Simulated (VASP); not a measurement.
Here is a VASP 6.6.1 calculation.

INCAR

```
SYSTEM = LaGaO3
  PREC = Accurate
  ENCUT = 520
  EDIFF = 1E-6
  ISMEAR = 0
  SIGMA = 0.1
  LREAL = .FALSE.
  LASPH = .TRUE.
  NELM = 100
  ALGO = Normal
  ISIF = 2
  LWAVE = .FALSE.
  LCHARG = .FALSE.
  GGA = PE
  NBANDS = 53
```

Contents of KPOINTS:

```
Automatic mesh
0
G
  6 6 6
  0 0 0
```

POSCAR

```
LaGaO3
1.0
    2.7976921723      1.6152483288      4.4881597569
   -2.7976921723      1.6152483288      4.4881597569
    0.0000000000     -3.2304966576      4.4881597569
La Ga O
2 2 6
Direct
    0.2482240000      0.2482240000      0.2482240000
    0.7482240000      0.7482240000      0.7482240000
    0.9963950000      0.9963950000      0.9963950000
    0.4963950000      0.4963950000      0.4963950000
    0.1756960000      0.7426040000      0.3151800000
    0.7426040000      0.3151800000      0.1756960000
    0.3151800000      0.1756960000      0.7426040000
    0.2426040000      0.6756960000      0.8151800000
    0.6756960000      0.8151800000      0.2426040000
    0.8151800000      0.2426040000      0.6756960000
```

Potentials or basis: VASP PAW PBE potentials, release 64 (La, Ga_d, O).

Command:

```bash
$ cat potpaw_PBE.64/La/POTCAR potpaw_PBE.64/Ga_d/POTCAR potpaw_PBE.64/O/POTCAR > POTCAR
$ mpirun -np 1 vasp_std > vasp.out
```

Task: What does it give for the largest force?

Result: 0.049 eV/Å.

Task: Predict the pressure.

Result: 0.3 GPa.

Stress tensor (GPa, compression positive):
```
0.38 0.00 0.00
0.00 0.38 0.00
0.00 0.00 0.26
```

Time and hardware: the PBE single point behind this (10 atoms in its input) took 4.7 min (wall time) on one MPI rank of Intel Xeon Platinum 8488C (Sapphire Rapids). The host was shared, so the time is rough.
